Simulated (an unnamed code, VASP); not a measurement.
# LiC in two plane-wave programs

Aim: how closely do two programs agree when they are given the same cell, functional and k mesh? The cell comes out of the VASP series on this material, whose earlier steps may have relaxed, scaled or displaced it; both programs get it as it stands.

Program: the unnamed code. Level of theory: plane waves, with VASP 6.6.1 beside it; relaxation of cell and atoms at PBE. Results are calculated unless marked as measured.

## Step 1: The structure

Symmetry: Immm, No. 71, orthorhombic system. The conventional cell has a = 3.618 Å, b = 4.824 Å, c = 5.359 Å, α = 90.00°, β = 90.00°, γ = 90.00°. Nearest to C lie 1 C at 1.26 Å and 6 Li at 2.19 to 2.37 Å. Nearest to Li lie 6 C at 2.19 to 2.37 Å. Farther neighbours are not listed.

## Step 2: unnamed code: relaxation of cell and atoms, PBE

The unnamed code runs on its default PAW (the set named soft_2) files.

The relaxed volume is the usual yardstick between codes: its relative difference is about their pressure difference at one cell divided by the bulk modulus.

Input file input.yaml:

```yaml
crystal:
  lattice:
    - [-1.8091469213, 2.4118612708, 2.6792858794]
    - [1.8091469213, -2.4118612708, 2.6792858794]
    - [1.8091469213, 2.4118612708, -2.6792858794]
  atoms:
    - { symbol: C, position: [0.8694549919, 0.0, 0.8694549919] }
    - { symbol: C, position: [0.1305450081, 0.0, 0.1305450081] }
    - { symbol: Li, position: [0.261885682, 0.761885682, 0.5] }
    - { symbol: Li, position: [0.738114318, 0.238114318, 0.5] }
hamiltonian:
  xc: pbe
  pseudopotentials: { kind: paw }
kpoints:
  mp_grid: { grid: [8, 8, 8] }
scf:
  occupations: { method: gaussian, width: 0.03 }
relax:
  f_tol: 0.01
  max_steps: 60
  cell: { stress_tol: 0.05 }
output:
  forces: true
  stress: true
```

The run is started by

```
$ dft run input.yaml --threads 4 --pin off --max-ram 9216MiB --backend cpu --events-out ev --progress --plain --runs-dir out
```

Numbers of over 12 decimals in the logs are rounded to 6 here.

The program printed:

```text
Engine: dft, aarch64-unknown-linux-gnu
Pseudopotentials: kind: paw
Pseudopotential: C, paw, valence charge 4, recommended cutoff 420 eV (normal), C.paw
Pseudopotential: Li, paw, valence charge 3, recommended cutoff 420 eV (normal), Li.paw
Functional definition: PBE
  parameter kappa = 0.804
  parameter beta = 0.066725
  exchange = pbe_x(kappa = kappa, mu = beta*pi^2/3)
  correlation = pbe_c(beta = beta)
Crystal: 4 atoms, lattice volume = 46.763 Å³
Basis set: ecut = 420 eV, 903 PW (Γ), exchange–correlation on 54×54×54 points (8 copies of the dense FFT grid, shifted against one another)
Bands: 11, of which v1, the nominal top of the filled ones, is band 7 counted from 1 (6 counted from 0)
Symmetry: 8 space group operations
Space group: Immm (ITA 71), of the structure as read, at distance tolerance 3.6e-5 Å
k-points: 95 of 512
Non-local potential: C, projectors of the file, l = 0: 2, l = 1: 2, l = 2: 1
Non-local potential: Li, projectors of the file, l = 0: 3, l = 1: 2, l = 2: 1
PAW form: soft (Blöchl's): semilocal exchange-correlation on the pseudo side does not see the compensation charge
PAW one-centre angular grid: C, 110 points (default); XC on 64 Gauss nodes
PAW one-centre angular grid: Li, 110 points (default); XC on 64 Gauss nodes
Initial density: superposition of atomic densities (neutral atoms: chi_scale 0, normalization atom), corrected by the library's trained network
Initial wavefunctions: pseudopotential atomic-orbital guess
Functional: x = pbe(κ = 0.804, μ = 0.219515), c = pbe(β = 0.066725)
SCF iter   1: F=—  HF=-911.254717 eV  |F-HF|=—  |Δ(HF+E_count)|=         —  Δρ=1.26e-3  dr2=3.26e-4  ethr=1.77e-3  ⟨swp⟩=5.2  Hψ=5709  notcnv=0
preconditioner: auto → none  [insulator: Δε(μ)=3.288 eV  Ē_g=11.057 eV  σ=0.030 eV  W_gap=1.00  n_scr=12 (ndim 8)  ℏωp=17.2 eV  f_vac=0.011  D(μ)=0.00/eV (n_scr^D=0)  ε∞_Penn≈3.4]
SCF iter   2: F=—  HF=-911.257597 eV  |F-HF|=—  |Δ(HF+E_count)|=   2.88e-3  Δρ=6.52e-4  dr2=7.48e-5  ethr=2.33e-6  ⟨swp⟩=2.6  Hψ=2654  notcnv=0
SCF iter   3: F=—  HF=-911.258602 eV  |F-HF|=—  |Δ(HF+E_count)|=   1.01e-3  Δρ=2.12e-4  dr2=2.55e-5  ethr=5.34e-7  ⟨swp⟩=2.0  Hψ=1550  notcnv=0
SCF iter   4: F=—  HF=-911.258636 eV  |F-HF|=—  |Δ(HF+E_count)|=   3.40e-5  Δρ=4.85e-5  dr2=6.54e-7  ethr=1.82e-7  ⟨swp⟩=2.0  Hψ=1425  notcnv=0
iter 5 did not close the SCF: its close was put off for the readings that it lacked (scf_convergence_deferred on its scf_iter line)
SCF iter   5: F=-911.258636 eV  HF=-911.258636 eV  |F-HF|=9.30e-8  |Δ(HF+E_count)|=   1.54e-9  Δρ=1.18e-5  dr2=3.26e-8  ethr=4.67e-9  ⟨swp⟩=2.0  Hψ=1516  notcnv=0
SCF iter   6: F=-911.258636 eV  HF=-911.258636 eV  |F-HF|=1.56e-9  |Δ(HF+E_count)|=   1.02e-7  Δρ=1.69e-6  dr2=7.07e-10  ethr=2.33e-10  ⟨swp⟩=2.9  Hψ=3785  notcnv=0
SCF 1 converged in 6 iterations: F = -911.258636 eV  dr2 = 7.07e-10
  greatest PAW one-centre occupation: 1.000 electrons in one spin orbital (limit 2), on the Li atom at site 3 (counted from 0), in its partial waves of l = 0
relax step   1: F+E_penalty+E_count = -911.25863606 eV  Δ(F+E_penalty+E_count) = +0.000e0 eV  max|allowed force component| = 1.458e-1 eV/Å  Δτ_max = 0.0000 Å  P = +0.065 GPa  Ω = 46.763 Å³  (6 SCF iters, dr2 threshold 1.00e-7 eV, accepted)
[...]
relax step   2: F+E_penalty+E_count = -911.25873655 eV  Δ(F+E_penalty+E_count) = -1.005e-4 eV  max|allowed force component| = 2.122e-2 eV/Å  Δτ_max = 0.0013 Å  P = +0.073 GPa  Ω = 46.921 Å³  energy of the carried Pulay correction = -2.040e-4 eV  (3 SCF iters, dr2 threshold 4.00e-7 eV, accepted)
[...]
relax step   3: F+E_penalty+E_count = -911.25864355 eV  Δ(F+E_penalty+E_count) = +9.300e-5 eV  max|allowed force component| = 6.405e-3 eV/Å  Δτ_max = 0.0003 Å  P = +0.017 GPa  Ω = 47.022 Å³  energy of the carried Pulay correction = -3.355e-4 eV  (4 SCF iters, dr2 threshold 3.77e-8 eV, accepted)
[...]
relax step   4: F+E_penalty+E_count = -911.25898893 eV  Δ(F+E_penalty+E_count) = -3.454e-4 eV  max|allowed force component| = 6.083e-3 eV/Å  Δτ_max = 0.0000 Å  P = +0.028 GPa  Ω = 47.022 Å³  stress off target by 3.51e-2 GPa  SCF on the basis re-selected at this cell (its energy is not comparable with the rows above)  (4 SCF iters)
basis re-selected at this cell: Δ(F+E_penalty+E_count) = -3.454e-4 eV, ΔP = +0.011 GPa vs the last step (what re-selecting the basis moved, of the pressure what is left beyond the Pulay correction that the steps carried, after the strain that the cell walked since its last selection, with what the two solves' SCF thresholds leave and, on support functions, any second-order correction that the steps lacked; it is no measure of the basis error at this ecutwfc). The dense FFT grid was sized anew with the basis: this SCF ran on 30×30×30 points, the steps before it on 27×27×27, so part of this shift can come from that change (see relax.cell in the input reference). [rest of the remark cut]
SCF converged after 4 iterations
Free energy (F): -911.258989 eV
Harris-Foulkes:  -911.258989 eV  (|F-HF|=3.48e-11)
Internal energy: -911.258989 eV  (E = F + TS)
E sigma→0 (E₀):  -911.258989 eV
Fermi energy:    2.730940 eV
--- Per-component energies (eV) ---
  E_band       = -195.104233
  E_kinetic    = 217.790728
  E_local      = -531.610350  (includes V_loc(G=0)·N_el)
  E_nonlocal   = -9.982012
  E_hartree    = 155.876754
  E_xc         = -116.573052
  E_vxc        = -145.122943  (∫ρ·V_xc dr)
  E_paw        = -239.906173  (= ΣΔE_a)
  E_vpaw       = -37.933172  (= ΣTr[D̂ρ^β])
  E_aug_tail   = 0.000039  (compensation charges beyond the density's cutoff)
  E_ewald      = -386.854923
  E_smearing   = -0.000000  (= −TS)
  E_closure    = -0.000000  (closes the sum)
  Σ components = -911.258989   (vs F -911.258989, Δ=0.00e0)
--- Forces (eV/Å), atoms counted from 1 ---
  atom   1  C      0.00000000    -0.00608305     0.00000000
  atom   2  C      0.00000000     0.00608305     0.00000000
  atom   3  Li     0.00000000     0.00000000     0.00020037
  atom   4  Li     0.00000000     0.00000000    -0.00020037
  max |Σ_I F_I| component: 8.67e-19 eV/Å
--- Stress (GPa, compression-positive) ---
        0.028424       0.000000       0.000000
        0.000000       0.035109       0.000000
        0.000000       0.000000       0.021330
  P = ⅓ Tr σ = 0.0283 GPa (0.283 kbar)
--- Relaxed structure (3 steps of the walk, 3 accepted, 1 SCFs on fresh bases) ---
  F+E_penalty+E_count = -911.25898893 eV   max|allowed force component| = 6.083e-3 eV/Å   (the final SCF, on the basis selected at the relaxed cell)
  cell:  # Å, volume = 47.0222 Å³
    - [-1.813634, 2.414993, 2.683968]
    - [1.813634, -2.414993, 2.683968]
    - [1.813634, 2.414993, -2.683968]
  atoms:
    - { symbol: C, position: [0.869804, 0, 0.869804] }
    - { symbol: C, position: [0.130196, 0, 0.130196] }
    - { symbol: Li, position: [0.261960, 0.761960, 0.5] }
    - { symbol: Li, position: [0.738040, 0.238040, 0.500000] }
```

Run time: 2.8 s. Hardware: 4 threads of Arm Neoverse V1, shared host; peak memory 0.36 GiB; 9.8 s of CPU time.

## Step 3: VASP: relaxation of cell and atoms, PBE

The same cell, functional, mesh and smearing now go to VASP, with its own data sets and cutoff.

Lines of VASP's logs that name or quote its potential files are left out.

Input file INCAR:

```
SYSTEM = LiC
PREC = Accurate
ENCUT = 650
EDIFF = 1E-06
NELM = 100
ISMEAR = 0
SIGMA = 0.03
LREAL = .FALSE.
ALGO = Normal
GGA = PE
NBANDS = 13
LORBIT = 11
LWAVE = .FALSE.
LCHARG = .FALSE.
KPAR = 4
IBRION = 2
NSW = 50
ISIF = 3
EDIFFG = -0.004
```

Input file POSCAR:

```
LiC
1.0
   -1.8091469213      2.4118612708      2.6792858794
    1.8091469213     -2.4118612708      2.6792858794
    1.8091469213      2.4118612708     -2.6792858794
C Li
2 2
Direct
    0.8694549919      0.0000000000      0.8694549919
    0.1305450081      0.0000000000      0.1305450081
    0.2618856820      0.7618856820      0.5000000000
    0.7381143180      0.2381143180      0.5000000000
```

Input file KPOINTS:

```
Automatic mesh
0
Gamma
8 8 8
0 0 0
```

The projector-augmented-wave data sets are C and Li_sv (PBE family, release 64).

The run is started by

```
$ mpirun -np 4 vasp_std
```

The program printed:

```text
[banner, memory and clock lines left out]
running    4 mpi-ranks, on    1 nodes
 distrk:  each k-point on    1 cores,    4 groups
 distr:  one band on    1 cores,    1 groups

 POSCAR found type information on POSCAR C Li
 POSCAR found :  2 types and       4 ions
 LDA part: xc-table for (Slater+PW92), standard interpolation
 POSCAR, INCAR and KPOINTS ok, starting setup
 FFT: planning ... GRIDC
 FFT: planning ... GRID_SOFT
 FFT: planning ... GRID
 WAVECAR not read
 entering main loop
       N       E                     dE             d eps       ncg     rms          rms(c)
DAV:   1     0.477328963452E+02    0.47733E+02   -0.69020E+03  2470   0.122E+03
DAV:   2    -0.165144471921E+02   -0.64247E+02   -0.60968E+02  3060   0.239E+02
DAV:   3    -0.245054347709E+02   -0.79910E+01   -0.79444E+01  4665   0.562E+01
DAV:   4    -0.247569944772E+02   -0.25156E+00   -0.25141E+00  3223   0.121E+01
DAV:   5    -0.247632196592E+02   -0.62252E-02   -0.62249E-02  3943   0.158E+00    0.788E+00
DAV:   6    -0.224531003703E+02    0.23101E+01   -0.30826E+00  2600   0.107E+01    0.353E+00
DAV:   7    -0.222427905136E+02    0.21031E+00   -0.10763E+00  3304   0.655E+00    0.167E+00
DAV:   8    -0.222622461164E+02   -0.19456E-01   -0.13888E-01  3202   0.246E+00    0.395E-01
DAV:   9    -0.222565501506E+02    0.56960E-02   -0.19137E-02  3065   0.851E-01    0.144E-01
DAV:  10    -0.222574866131E+02   -0.93646E-03   -0.20543E-03  3124   0.302E-01    0.304E-02
DAV:  11    -0.222575775570E+02   -0.90944E-04   -0.29452E-04  3144   0.114E-01    0.178E-02
DAV:  12    -0.222575813765E+02   -0.38194E-05   -0.15774E-05  3670   0.304E-02    0.542E-03
DAV:  13    -0.222575837812E+02   -0.24047E-05   -0.55967E-06  2918   0.158E-02    0.140E-03
DAV:  14    -0.222575837733E+02    0.78769E-08   -0.16443E-07  2428   0.345E-03
   1 F= -.22257584E+02 E0= -.22257584E+02  d E =-.222576E+02
 curvature:   0.00 expect dE= 0.000E+00 dE for cont linesearch  0.000E+00
 trial: gam= 0.00000 g(F)=  0.174E-06 g(S)=  0.248E-05 ort = 0.000E+00 (trialstep = 0.100E+01)
 search vector abs. value=  0.265E-05
 reached required accuracy - stopping structural energy minimisation
```

Hardware: 4 MPI ranks of Intel Xeon 6975P-C (Granite Rapids), shared host.

From OUTCAR (step 3):

```text
ion  position               nearest neighbor table
   1  0.869  0.000  0.869-   2 1.26   4 2.19   3 2.19
   2  0.131  0.000  0.131-   1 1.26   4 2.19   3 2.19
   3  0.262  0.762  0.500-   1 2.19   2 2.19   4 2.55
   4  0.738  0.238  0.500-   1 2.19   2 2.19   3 2.55

  LATTYP: Found a body centered orthorhombic cell.
 ALAT       =     3.6182938426
 B/A-ratio  =     1.3331483709
 C/A-ratio  =     1.4809664422

 Subroutine GETGRP returns: Found  8 space group operations
 (whereof  8 operations were pure point group operations)

The static configuration has the point symmetry D_2h.

 Found     95 irreducible k-points:

   k-points           NKPTS =     95   k-points in BZ     NKDIM =     95   number of bands    NBANDS=     13

   dimension x,y,z NGX =    36 NGY =   36 NGZ =   36
   dimension x,y,z NGXF=    72 NGYF=   72 NGZF=   72

   ENCUT  =  650.0 eV  47.77 Ry    6.91 a.u.   8.38  8.38  8.38*2*pi/ulx,y,z

   NELECT =      14.0000    total number of electrons

 k-points in reciprocal lattice and weights: Automatic mesh
   0.00000000  0.00000000  0.00000000       0.002
   0.12500000 -0.00000000  0.00000000       0.008
   0.25000000 -0.00000000  0.00000000       0.008
   0.37500000 -0.00000000  0.00000000       0.008
   0.50000000 -0.00000000  0.00000000       0.004
   0.00000000  0.12500000  0.00000000       0.008
   0.12500000  0.12500000  0.00000000       0.016
   0.25000000  0.12500000  0.00000000       0.016
   0.37500000  0.12500000  0.00000000       0.016
[...]
-0.37500000 -0.37500000  0.37500000       0.004
   0.50000000  0.50000000  0.50000000       0.002

 average (electrostatic) potential at core
       1 -51.9531       2 -51.9531       3 -62.3984       4 -62.3984

 E-fermi :   0.1021

 k-point     1 :       0.0000    0.0000    0.0000
  band No.  band energies     occupation
    ...
      3     -12.2880      2.00000
      4      -2.3337      2.00000
      5      -1.9321      2.00000
      6      -0.4717      2.00000
      7      -0.3638      2.00000
      8       3.1812      0.00000
      9       6.3377      0.00000
     10       7.6510      0.00000
     11       9.7678      0.00000
     12      10.2344      0.00000
    ...

 k-point     2 :       0.1250   -0.0000    0.0000
  band No.  band energies     occupation
    ...
      3     -12.2630      2.00000
      4      -2.8623      2.00000
      5      -1.5234      2.00000
      6      -0.5572      2.00000
      7      -0.4214      2.00000
      8       3.5420      0.00000
      9       6.3132      0.00000
     10       7.7737      0.00000
     11       9.5017      0.00000
     12      10.3312      0.00000
    ...

 k-point     3 :       0.2500   -0.0000    0.0000
  band No.  band energies     occupation
    ...
      3     -12.2007      2.00000
      4      -3.5349      2.00000
      5      -1.1478      2.00000
      6      -0.6718      2.00000
      7      -0.5537      2.00000
      8       4.3426      0.00000
      9       6.2122      0.00000
     10       8.0988      0.00000
     11       9.0196      0.00000
     12      10.8274      0.00000
    ...

  Total       -0.0083655     -0.0002325     -0.0116459      0.0000000      0.0000000      0.0000000
  in kB       -0.2866134     -0.0079643     -0.3990064      0.0000000      0.0000000      0.0000000
  external PRESSURE =      -0.2311947 kB  Pullay stress =       0.0000000 kB

  energy-cutoff  :      650.00
  volume of cell :       46.76
      direct lattice vectors                 reciprocal lattice vectors
    -1.809146921  2.411861271  2.679285879     0.000000000  0.207308773  0.186616891
     1.809146921 -2.411861271  2.679285879     0.276373353  0.000000000  0.186616891
     1.809146921  2.411861271 -2.679285879     0.276373353  0.207308773  0.000000000

 POSITION                                       TOTAL-FORCE (eV/Angst)
 -----------------------------------------------------------------------------------
      0.00000      4.19401      0.00000         0.000000     -0.001162     -0.000000
      0.00000      0.62971      0.00000         0.000000      0.001162      0.000000
      1.80915     -0.00000      1.40333         0.000000      0.000000      0.000673
      0.00000      2.41186      1.27595        -0.000000      0.000000     -0.000673
 -----------------------------------------------------------------------------------
    total drift:                               -0.000000     -0.000000      0.000000

  FREE ENERGIE OF THE ION-ELECTRON SYSTEM (eV)
  ---------------------------------------------------
  free  energy   TOTEN  =       -22.2575837733 eV

  energy  without entropy=      -22.2575837733  energy(sigma->0) =      -22.25758377

 reached required accuracy - stopping structural energy minimisation

 total charge
# of ion       s       p       d       tot
------------------------------------------
    1        0.930   1.602   0.000   2.532
    2        0.930   1.602   0.000   2.532
    3        2.022   0.056   0.000   2.078
    4        2.022   0.056   0.000   2.078
--------------------------------------------------
tot          5.903   3.316   0.000   9.220

[... 3 further parts left out ...]
```

CONTCAR:

```
LiC
   1.00000000000000
    -1.8091469213000000    2.4118612707999998    2.6792858794000001
     1.8091469213000000   -2.4118612707999998    2.6792858794000001
     1.8091469213000000    2.4118612707999998   -2.6792858794000001
  C               Li
     2     2
Direct
     0.8694549918999996    0.0000000000000000    0.8694549918999996
     0.1305450081000004    0.0000000000000000    0.1305450081000004
     0.2618856819999991    0.7618856819999991    0.5000000000000000
     0.7381143180000009    0.2381143180000009    0.5000000000000000
```

The run keeps the 8 symmetry operations of its start, so it cannot find a distortion of lower symmetry.

## Step 4: Differences

Known differences besides the PAW data sets themselves: both relaxations stop at a tolerance, which leaves soft axes loose, and VASP keeps its plane-wave basis; the cutoff is 420 eV in the unnamed code and 650 eV in VASP; VASP leaves aspherical gradient terms in its spheres out (LASPH is not set), the unnamed code keeps them; the unnamed code adds a Pulay correction to the stress that steers its cell, VASP none. Total energies have different zeros and are not compared.

Both answers:

```
                                         quantity  unnamed  VASP  difference
                                      volume (Å³)   47.02  46.76     +0.55 %
edge a after relaxation, in the typed setting (Å)   4.040  4.033     +0.17 %
```

The walks stopped with 0.03 GPa left in the unnamed code and -0.02 GPa in VASP; each walk ends within a tolerance, so the volume difference is uncertain by about these residues over the bulk modulus, most in soft cells.

## Step 5: Outcome

| Quantity | Value |
| --- | --- |
| difference in volume (relaxation of cell and atoms, PBE) | 0.55 % |

The difference in volume is 0.55 % (relaxation of cell and atoms, PBE), within the 1.2 % picked in this series as the mark of a large difference, as far as the stopping tolerances let one tell. Differences of this kind measure data sets and numerical settings, not the functional's error against experiment.

[Lines on the potential files, build, host, timing and source positions are cut from VASP's logs without a mark.]

[Logs are printed without paths, hosts, clocks, repeated set-up lines and the standing remarks that a program may print on its own settings, such as how far it seeks lower states.]

[Hosts, paths, dates, database ids (printed as entryN), source tags and the programs' standing remarks are cut or masked in the printed files.]
